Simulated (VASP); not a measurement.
# CoH (Fm-3m) in VASP: further runs, part 4 of 9

VASP 6.6.1.

## 44. Equation of state, LDA, collinear spin, ferromagnetic start, 6.07 Å³/atom

Contents of INCAR:

```
SYSTEM = CoH
  PREC = Accurate
  ENCUT = 460
  EDIFF = 1E-6
  ISMEAR = 0
  SIGMA = 0.2
  LREAL = .False.
  LASPH = .True.
  NELM = 100
  ALGO = Normal
  ISIF = 2
  LWAVE = .False.
  LCHARG = .False.
  ISPIN = 2
  MAGMOM = 2 0
  LORBIT = 11
  LMAXMIX = 4
  GGA = CA
  ADDGRID = .False.
```

Contents of KPOINTS:

```
regular mesh
0
Gamma
  5 5 5
  0 0 0
```

Contents of POSCAR:

```
CoH
1.0
    0.0000000000      1.8243446623      1.8243446623
    1.8243446623      0.0000000000      1.8243446623
    1.8243446623      1.8243446623      0.0000000000
Co H
1 1
Direct
    0.0000000000      0.0000000000      0.0000000000
    0.5000000000      0.5000000000      0.5000000000
```

Launch:

```bash
> cat potpaw_LDA.64/Co/POTCAR potpaw_LDA.64/H_s/POTCAR > POTCAR
> mpirun -np 1 vasp_std > vasp.out
```

Run time: 3.2 s. Hardware: 1 thread of Intel Xeon 6975P-C (Granite Rapids), shared host; peak memory 0.12 GiB.

The run converged, but some of its settings lie outside the range that counts as converged, so its numbers aren't taken as properties of the crystal.

Results:

* Free energy: -11.8392 eV
* Pressure: -7.0 GPa
* Band gap on the k mesh: none (metal or under the smearing width)
* Net moment: 1.05 μB per cell
* Site moments: Co +1.07; H -0.02 μB
* Valence electrons inside the program's atomic spheres: Co 8.46; H 0.79

Caveat: the k mesh is coarse (spacing up to 0.60 Å⁻¹), so the values aren't converged.

## 45. Equation of state, LDA, collinear spin, ferromagnetic start, 6.45 Å³/atom

INCAR is that of step 44.

KPOINTS is that of step 44.

Contents of POSCAR:

```
CoH
1.0
    0.0000000000      1.8612100424      1.8612100424
    1.8612100424      0.0000000000      1.8612100424
    1.8612100424      1.8612100424      0.0000000000
Co H
1 1
Direct
    0.0000000000      0.0000000000      0.0000000000
    0.5000000000      0.5000000000      0.5000000000
```

Potentials or basis: VASP PAW LDA potentials, release 64 (Co, H_s).

Launch:

```bash
> cat potpaw_LDA.64/Co/POTCAR potpaw_LDA.64/H_s/POTCAR > POTCAR
> mpirun -np 1 vasp_std > vasp.out
```

Wall time 2.9 s (1 thread of Intel Xeon 6975P-C (Granite Rapids), shared host); peak memory 0.11 GiB.

These settings aren't checked as converged: the numbers below hold their error.

What came out:

- Free energy: -11.7764 eV
- Pressure: -19.2 GPa
- Band gap on the k mesh: none (metal or under the smearing width)
- Net moment: 1.10 μB per cell
- Site moments: Co +1.12; H -0.02 μB
- Valence electrons inside the program's atomic spheres: Co 8.34; H 0.76

Caveat: the k mesh is coarse (spacing up to 0.58 Å⁻¹), so the values aren't converged.

## 46. Equation of state, LDA, collinear spin, ferromagnetic start, 6.07 Å³/atom

INCAR, as its differences from that of step 45:

```diff
@@ -5,3 +5,3 @@
   ISMEAR = 0
-  SIGMA = 0.2
+  SIGMA = 0.01
   LREAL = .False.
```

KPOINTS is that of step 45.

Contents of POSCAR:

```
CoH
1.0
    0.0000000000      1.8243446623      1.8243446623
    1.8243446623      0.0000000000      1.8243446623
    1.8243446623      1.8243446623      0.0000000000
Co H
1 1
Direct
    0.0000000000      0.0000000000      0.0000000000
    0.5000000000      0.5000000000      0.5000000000
```

Launch:

```bash
> cat potpaw_LDA.64/Co/POTCAR potpaw_LDA.64/H_s/POTCAR > POTCAR
> mpirun -np 1 vasp_std > vasp.out
```

Run time: 3.3 s. Hardware: 1 thread of Intel Xeon 6975P-C (Granite Rapids), shared host; peak memory 0.11 GiB.

The run converged, but some of its settings lie outside the range that counts as converged, so its numbers aren't taken as properties of the crystal.

What came out:

```yaml
Free_energy: -11.8100 eV
Pressure: -7.3 GPa
Band_gap_on_the_k_mesh: none (metal or under the smearing width)
Net_moment: 1.04 μB per cell
Site_moments: Co +1.06; H -0.02 μB
Valence_electrons_inside_the_program's_atomic_spheres: Co 8.46; H 0.79
```

Caveat: the k mesh is coarse (spacing up to 0.60 Å⁻¹), so the values aren't converged.

## 47. Equation of state, LDA, collinear spin, ferromagnetic start, 6.45 Å³/atom

INCAR is that of step 46.

KPOINTS is that of step 46.

Contents of POSCAR:

```
CoH
1.0
    0.0000000000      1.8612100424      1.8612100424
    1.8612100424      0.0000000000      1.8612100424
    1.8612100424      1.8612100424      0.0000000000
Co H
1 1
Direct
    0.0000000000      0.0000000000      0.0000000000
    0.5000000000      0.5000000000      0.5000000000
```

Launch:

```bash
> cat potpaw_LDA.64/Co/POTCAR potpaw_LDA.64/H_s/POTCAR > POTCAR
> mpirun -np 1 vasp_std > vasp.out
```

Run time: 2.4 s. Hardware: 1 thread of Intel Xeon 6975P-C (Granite Rapids), shared host; peak memory 0.11 GiB.

The run converged, but some of its settings lie outside the range that counts as converged, so its numbers aren't taken as properties of the crystal.

Results:

* Free energy: -11.7456 eV
* Pressure: -19.8 GPa
* Band gap on the k mesh: none (metal or under the smearing width)
* Net moment: 1.04 μB per cell
* Site moments: Co +1.06; H -0.02 μB
* Valence electrons inside the program's atomic spheres: Co 8.34; H 0.75

Caveat: the k mesh is coarse (spacing up to 0.58 Å⁻¹), so the values aren't converged.

## 48. Equation of state, LDA, collinear spin, ferromagnetic start, 6.07 Å³/atom

INCAR, as its differences from that of step 47:

```diff
@@ -1,3 +1,3 @@
 SYSTEM = CoH
-  PREC = Accurate
+  PREC = Low
   ENCUT = 460
@@ -5,3 +5,3 @@
   ISMEAR = 0
-  SIGMA = 0.01
+  SIGMA = 0.05
   LREAL = .False.
```

KPOINTS is that of step 47.

Contents of POSCAR:

```
CoH
1.0
    0.0000000000      1.8243446623      1.8243446623
    1.8243446623      0.0000000000      1.8243446623
    1.8243446623      1.8243446623      0.0000000000
Co H
1 1
Direct
    0.0000000000      0.0000000000      0.0000000000
    0.5000000000      0.5000000000      0.5000000000
```

Potentials or basis: VASP PAW LDA potentials, release 64 (Co, H_s).

Launch:

```bash
> cat potpaw_LDA.64/Co/POTCAR potpaw_LDA.64/H_s/POTCAR > POTCAR
> mpirun -np 1 vasp_std > vasp.out
```

It took 1.6 s on 1 thread of Intel Xeon 6975P-C (Granite Rapids), shared host; peak memory 0.1 GiB.

The run converged, but some of its settings lie outside the range that counts as converged, so its numbers aren't taken as properties of the crystal.

What came out:

* Free energy: -11.8153 eV
* Pressure: -7.4 GPa
* Band gap on the k mesh: none (metal or under the smearing width)
* Net moment: 1.04 μB per cell
* Site moments: Co +1.06; H -0.02 μB
* Valence electrons inside the program's atomic spheres: Co 8.46; H 0.79

Caveat: the k mesh is coarse (spacing up to 0.60 Å⁻¹), so the values aren't converged.

## 49. Equation of state, LDA, collinear spin, ferromagnetic start, 6.45 Å³/atom

INCAR is that of step 48.

KPOINTS is that of step 48.

Contents of POSCAR:

```
CoH
1.0
    0.0000000000      1.8612100424      1.8612100424
    1.8612100424      0.0000000000      1.8612100424
    1.8612100424      1.8612100424      0.0000000000
Co H
1 1
Direct
    0.0000000000      0.0000000000      0.0000000000
    0.5000000000      0.5000000000      0.5000000000
```

Launch:

```bash
> cat potpaw_LDA.64/Co/POTCAR potpaw_LDA.64/H_s/POTCAR > POTCAR
> mpirun -np 1 vasp_std > vasp.out
```

It took 2.1 s on 1 thread of Intel Xeon 6975P-C (Granite Rapids), shared host; peak memory 0.1 GiB.

The run converged, but some of its settings lie outside the range that counts as converged, so its numbers aren't taken as properties of the crystal.

Results:

```
Free energy                                           : -11.7506 eV
Pressure                                              : -19.8 GPa
Band gap on the k mesh                                : none (metal or under the smearing width)
Net moment                                            : 1.04 μB per cell
Site moments                                          : Co +1.06; H -0.02 μB
Valence electrons inside the program's atomic spheres : Co 8.34; H 0.75
```

Caveat: the k mesh is coarse (spacing up to 0.58 Å⁻¹), so the values aren't converged.

## 50. Equation of state, LDA, collinear spin, ferromagnetic start, 6.07 Å³/atom

INCAR, as its differences from that of step 49:

```diff
@@ -1,3 +1,3 @@
 SYSTEM = CoH
-  PREC = Low
+  PREC = Normal
   ENCUT = 460
```

KPOINTS is that of step 49.

Contents of POSCAR:

```
CoH
1.0
    0.0000000000      1.8243446623      1.8243446623
    1.8243446623      0.0000000000      1.8243446623
    1.8243446623      1.8243446623      0.0000000000
Co H
1 1
Direct
    0.0000000000      0.0000000000      0.0000000000
    0.5000000000      0.5000000000      0.5000000000
```

Launch:

```bash
> cat potpaw_LDA.64/Co/POTCAR potpaw_LDA.64/H_s/POTCAR > POTCAR
> mpirun -np 1 vasp_std > vasp.out
```

It took 1.5 s on 1 thread of Intel Xeon 6975P-C (Granite Rapids), shared host; peak memory 0.11 GiB.

The run converged, but some of its settings lie outside the range that counts as converged, so its numbers aren't taken as properties of the crystal.

Results:

| Quantity | Value |
| --- | --- |
| Free energy | -11.8150 eV |
| Pressure | -7.3 GPa |
| Band gap on the k mesh | none (metal or under the smearing width) |
| Net moment | 1.04 μB per cell |
| Site moments | Co +1.06; H -0.02 μB |
| Valence electrons inside the program's atomic spheres | Co 8.46; H 0.79 |

Caveat: the k mesh is coarse (spacing up to 0.60 Å⁻¹), so the values aren't converged.

## 51. Equation of state, LDA, collinear spin, ferromagnetic start, 6.45 Å³/atom

INCAR is that of step 50.

KPOINTS is that of step 50.

Contents of POSCAR:

```
CoH
1.0
    0.0000000000      1.8612100424      1.8612100424
    1.8612100424      0.0000000000      1.8612100424
    1.8612100424      1.8612100424      0.0000000000
Co H
1 1
Direct
    0.0000000000      0.0000000000      0.0000000000
    0.5000000000      0.5000000000      0.5000000000
```

Potentials or basis: VASP PAW LDA potentials, release 64 (Co, H_s).

Launch:

```bash
> cat potpaw_LDA.64/Co/POTCAR potpaw_LDA.64/H_s/POTCAR > POTCAR
> mpirun -np 1 vasp_std > vasp.out
```

Run time: 2.3 s. Hardware: 1 thread of Intel Xeon 6975P-C (Granite Rapids), shared host; peak memory 0.11 GiB.

The run converged, but some of its settings lie outside the range that counts as converged, so its numbers aren't taken as properties of the crystal.

What came out:

```yaml
Free_energy: -11.7506 eV
Pressure: -19.7 GPa
Band_gap_on_the_k_mesh: none (metal or under the smearing width)
Net_moment: 1.04 μB per cell
Site_moments: Co +1.06; H -0.02 μB
Valence_electrons_inside_the_program's_atomic_spheres: Co 8.34; H 0.75
```

Caveat: the k mesh is coarse (spacing up to 0.58 Å⁻¹), so the values aren't converged.

## 52. Equation of state, LDA, collinear spin, ferromagnetic start, 6.07 Å³/atom

INCAR, as its differences from that of step 51:

```diff
@@ -1,3 +1,3 @@
 SYSTEM = CoH
-  PREC = Normal
+  PREC = Accurate
   ENCUT = 460
@@ -6,3 +6,3 @@
   SIGMA = 0.05
-  LREAL = .False.
+  LREAL = Auto
   LASPH = .True.
```

KPOINTS is that of step 51.

Contents of POSCAR:

```
CoH
1.0
    0.0000000000      1.8243446623      1.8243446623
    1.8243446623      0.0000000000      1.8243446623
    1.8243446623      1.8243446623      0.0000000000
Co H
1 1
Direct
    0.0000000000      0.0000000000      0.0000000000
    0.5000000000      0.5000000000      0.5000000000
```

Launch:

```bash
> cat potpaw_LDA.64/Co/POTCAR potpaw_LDA.64/H_s/POTCAR > POTCAR
> mpirun -np 1 vasp_std > vasp.out
```

It took 3.4 s on 1 thread of Intel Xeon 6975P-C (Granite Rapids), shared host; peak memory 0.12 GiB.

The run converged, but some of its settings lie outside the range that counts as converged, so its numbers aren't taken as properties of the crystal.

What came out:

```yaml
Free_energy: -11.8149 eV
Pressure: -7.3 GPa
Band_gap_on_the_k_mesh: none (metal or under the smearing width)
Net_moment: 1.04 μB per cell
Site_moments: Co +1.06; H -0.02 μB
Valence_electrons_inside_the_program's_atomic_spheres: Co 8.46; H 0.79
```

Caveat: the k mesh is coarse (spacing up to 0.60 Å⁻¹), so the values aren't converged.

## 53. Equation of state, LDA, collinear spin, ferromagnetic start, 6.45 Å³/atom

INCAR is that of step 52.

KPOINTS is that of step 52.

Contents of POSCAR:

```
CoH
1.0
    0.0000000000      1.8612100424      1.8612100424
    1.8612100424      0.0000000000      1.8612100424
    1.8612100424      1.8612100424      0.0000000000
Co H
1 1
Direct
    0.0000000000      0.0000000000      0.0000000000
    0.5000000000      0.5000000000      0.5000000000
```

Launch:

```bash
> cat potpaw_LDA.64/Co/POTCAR potpaw_LDA.64/H_s/POTCAR > POTCAR
> mpirun -np 1 vasp_std > vasp.out
```

Run time: 3.4 s. Hardware: 1 thread of Intel Xeon 6975P-C (Granite Rapids), shared host; peak memory 0.12 GiB.

The run converged, but some of its settings lie outside the range that counts as converged, so its numbers aren't taken as properties of the crystal.

Results:

```
Free energy                                           : -11.7505 eV
Pressure                                              : -19.7 GPa
Band gap on the k mesh                                : none (metal or under the smearing width)
Net moment                                            : 1.04 μB per cell
Site moments                                          : Co +1.06; H -0.02 μB
Valence electrons inside the program's atomic spheres : Co 8.34; H 0.75
```

Caveat: the k mesh is coarse (spacing up to 0.58 Å⁻¹), so the values aren't converged.

## 54. Equation of state, LDA, collinear spin, ferromagnetic start, 6.07 Å³/atom

INCAR, as its differences from that of step 53:

```diff
@@ -3,6 +3,6 @@
   ENCUT = 460
-  EDIFF = 1E-6
+  EDIFF = 0.01
   ISMEAR = 0
   SIGMA = 0.05
-  LREAL = Auto
+  LREAL = .False.
   LASPH = .True.
```

KPOINTS is that of step 53.

Contents of POSCAR:

```
CoH
1.0
    0.0000000000      1.8243446623      1.8243446623
    1.8243446623      0.0000000000      1.8243446623
    1.8243446623      1.8243446623      0.0000000000
Co H
1 1
Direct
    0.0000000000      0.0000000000      0.0000000000
    0.5000000000      0.5000000000      0.5000000000
```

Potentials or basis: VASP PAW LDA potentials, release 64 (Co, H_s).

Launch:

```bash
> cat potpaw_LDA.64/Co/POTCAR potpaw_LDA.64/H_s/POTCAR > POTCAR
> mpirun -np 1 vasp_std > vasp.out
```

Run time: 1.6 s. Hardware: 1 thread of Intel Xeon 6975P-C (Granite Rapids), shared host; peak memory 0.11 GiB.

The run converged, but some of its settings lie outside the range that counts as converged, so its numbers aren't taken as properties of the crystal.

What came out:

* Free energy: -11.8157 eV
* Pressure: -6.4 GPa
* Band gap on the k mesh: none (metal or under the smearing width)
* Net moment: 1.04 μB per cell
* Site moments: Co +1.06; H -0.02 μB
* Valence electrons inside the program's atomic spheres: Co 8.46; H 0.79

Caveat: the k mesh is coarse (spacing up to 0.60 Å⁻¹), so the values aren't converged.

## 55. Equation of state, LDA, collinear spin, ferromagnetic start, 6.45 Å³/atom

INCAR is that of step 54.

KPOINTS is that of step 54.

Contents of POSCAR:

```
CoH
1.0
    0.0000000000      1.8612100424      1.8612100424
    1.8612100424      0.0000000000      1.8612100424
    1.8612100424      1.8612100424      0.0000000000
Co H
1 1
Direct
    0.0000000000      0.0000000000      0.0000000000
    0.5000000000      0.5000000000      0.5000000000
```

Launch:

```bash
> cat potpaw_LDA.64/Co/POTCAR potpaw_LDA.64/H_s/POTCAR > POTCAR
> mpirun -np 1 vasp_std > vasp.out
```

Wall time 1.6 s (1 thread of Intel Xeon 6975P-C (Granite Rapids), shared host); peak memory 0.11 GiB.

The run converged, but some of its settings lie outside the range that counts as converged, so its numbers aren't taken as properties of the crystal.

What came out:

```yaml
Free_energy: -11.7509 eV
Pressure: -18.4 GPa
Band_gap_on_the_k_mesh: none (metal or under the smearing width)
Net_moment: 1.08 μB per cell
Site_moments: Co +1.07; H -0.02 μB
Valence_electrons_inside_the_program's_atomic_spheres: Co 8.34; H 0.76
```

Caveat: the k mesh is coarse (spacing up to 0.58 Å⁻¹), so the values aren't converged.

## 56. Equation of state, LDA, collinear spin, ferromagnetic start, 6.07 Å³/atom

INCAR, as its differences from that of step 55:

```diff
@@ -3,3 +3,3 @@
   ENCUT = 460
-  EDIFF = 0.01
+  EDIFF = 0.001
   ISMEAR = 0
```

KPOINTS is that of step 55.

Contents of POSCAR:

```
CoH
1.0
    0.0000000000      1.8243446623      1.8243446623
    1.8243446623      0.0000000000      1.8243446623
    1.8243446623      1.8243446623      0.0000000000
Co H
1 1
Direct
    0.0000000000      0.0000000000      0.0000000000
    0.5000000000      0.5000000000      0.5000000000
```

Launch:

```bash
> cat potpaw_LDA.64/Co/POTCAR potpaw_LDA.64/H_s/POTCAR > POTCAR
> mpirun -np 1 vasp_std > vasp.out
```

It took 2.8 s on 1 thread of Intel Xeon 6975P-C (Granite Rapids), shared host; peak memory 0.11 GiB.

The run converged, but some of its settings lie outside the range that counts as converged, so its numbers aren't taken as properties of the crystal.

What came out:

```yaml
Free_energy: -11.8150 eV
Pressure: -7.9 GPa
Band_gap_on_the_k_mesh: none (metal or under the smearing width)
Net_moment: 1.04 μB per cell
Site_moments: Co +1.06; H -0.02 μB
Valence_electrons_inside_the_program's_atomic_spheres: Co 8.46; H 0.79
```

Caveat: the k mesh is coarse (spacing up to 0.60 Å⁻¹), so the values aren't converged.

## 57. Equation of state, LDA, collinear spin, ferromagnetic start, 6.45 Å³/atom

INCAR is that of step 56.

KPOINTS is that of step 56.

Contents of POSCAR:

```
CoH
1.0
    0.0000000000      1.8612100424      1.8612100424
    1.8612100424      0.0000000000      1.8612100424
    1.8612100424      1.8612100424      0.0000000000
Co H
1 1
Direct
    0.0000000000      0.0000000000      0.0000000000
    0.5000000000      0.5000000000      0.5000000000
```

Potentials or basis: VASP PAW LDA potentials, release 64 (Co, H_s).

Launch:

```bash
> cat potpaw_LDA.64/Co/POTCAR potpaw_LDA.64/H_s/POTCAR > POTCAR
> mpirun -np 1 vasp_std > vasp.out
```

It took 2.9 s on 1 thread of Intel Xeon 6975P-C (Granite Rapids), shared host; peak memory 0.11 GiB.

The run converged, but some of its settings lie outside the range that counts as converged, so its numbers aren't taken as properties of the crystal.

Results:

```yaml
Free_energy: -11.7507 eV
Pressure: -19.4 GPa
Band_gap_on_the_k_mesh: none (metal or under the smearing width)
Net_moment: 1.04 μB per cell
Site_moments: Co +1.07; H -0.02 μB
Valence_electrons_inside_the_program's_atomic_spheres: Co 8.34; H 0.75
```

Caveat: the k mesh is coarse (spacing up to 0.58 Å⁻¹), so the values aren't converged.

## 58. Equation of state, LDA, collinear spin, ferromagnetic start, 6.07 Å³/atom

INCAR, as its differences from that of step 57:

```diff
@@ -3,3 +3,3 @@
   ENCUT = 460
-  EDIFF = 0.001
+  EDIFF = 1E-4
   ISMEAR = 0
```

KPOINTS is that of step 57.

Contents of POSCAR:

```
CoH
1.0
    0.0000000000      1.8243446623      1.8243446623
    1.8243446623      0.0000000000      1.8243446623
    1.8243446623      1.8243446623      0.0000000000
Co H
1 1
Direct
    0.0000000000      0.0000000000      0.0000000000
    0.5000000000      0.5000000000      0.5000000000
```

Launch:

```bash
> cat potpaw_LDA.64/Co/POTCAR potpaw_LDA.64/H_s/POTCAR > POTCAR
> mpirun -np 1 vasp_std > vasp.out
```

It took 3 s on 1 thread of Intel Xeon 6975P-C (Granite Rapids), shared host; peak memory 0.11 GiB.

These settings aren't checked as converged: the numbers below hold their error.

What came out:

```yaml
Free_energy: -11.8150 eV
Pressure: -7.3 GPa
Band_gap_on_the_k_mesh: none (metal or under the smearing width)
Net_moment: 1.04 μB per cell
Site_moments: Co +1.06; H -0.02 μB
Valence_electrons_inside_the_program's_atomic_spheres: Co 8.46; H 0.79
```

Caveat: the k mesh is coarse (spacing up to 0.60 Å⁻¹), so the values aren't converged.

## 59. Equation of state, LDA, collinear spin, ferromagnetic start, 6.45 Å³/atom

INCAR is that of step 58.

KPOINTS is that of step 58.

Contents of POSCAR:

```
CoH
1.0
    0.0000000000      1.8612100424      1.8612100424
    1.8612100424      0.0000000000      1.8612100424
    1.8612100424      1.8612100424      0.0000000000
Co H
1 1
Direct
    0.0000000000      0.0000000000      0.0000000000
    0.5000000000      0.5000000000      0.5000000000
```

Launch:

```bash
> cat potpaw_LDA.64/Co/POTCAR potpaw_LDA.64/H_s/POTCAR > POTCAR
> mpirun -np 1 vasp_std > vasp.out
```

Run time: 3.1 s. Hardware: 1 thread of Intel Xeon 6975P-C (Granite Rapids), shared host; peak memory 0.11 GiB.

These settings aren't checked as converged: the numbers below hold their error.

What came out:

```yaml
Free_energy: -11.7506 eV
Pressure: -19.9 GPa
Band_gap_on_the_k_mesh: none (metal or under the smearing width)
Net_moment: 1.04 μB per cell
Site_moments: Co +1.06; H -0.02 μB
Valence_electrons_inside_the_program's_atomic_spheres: Co 8.34; H 0.75
```

Caveat: the k mesh is coarse (spacing up to 0.58 Å⁻¹), so the values aren't converged.

(Part 4 of 9 ends here.)
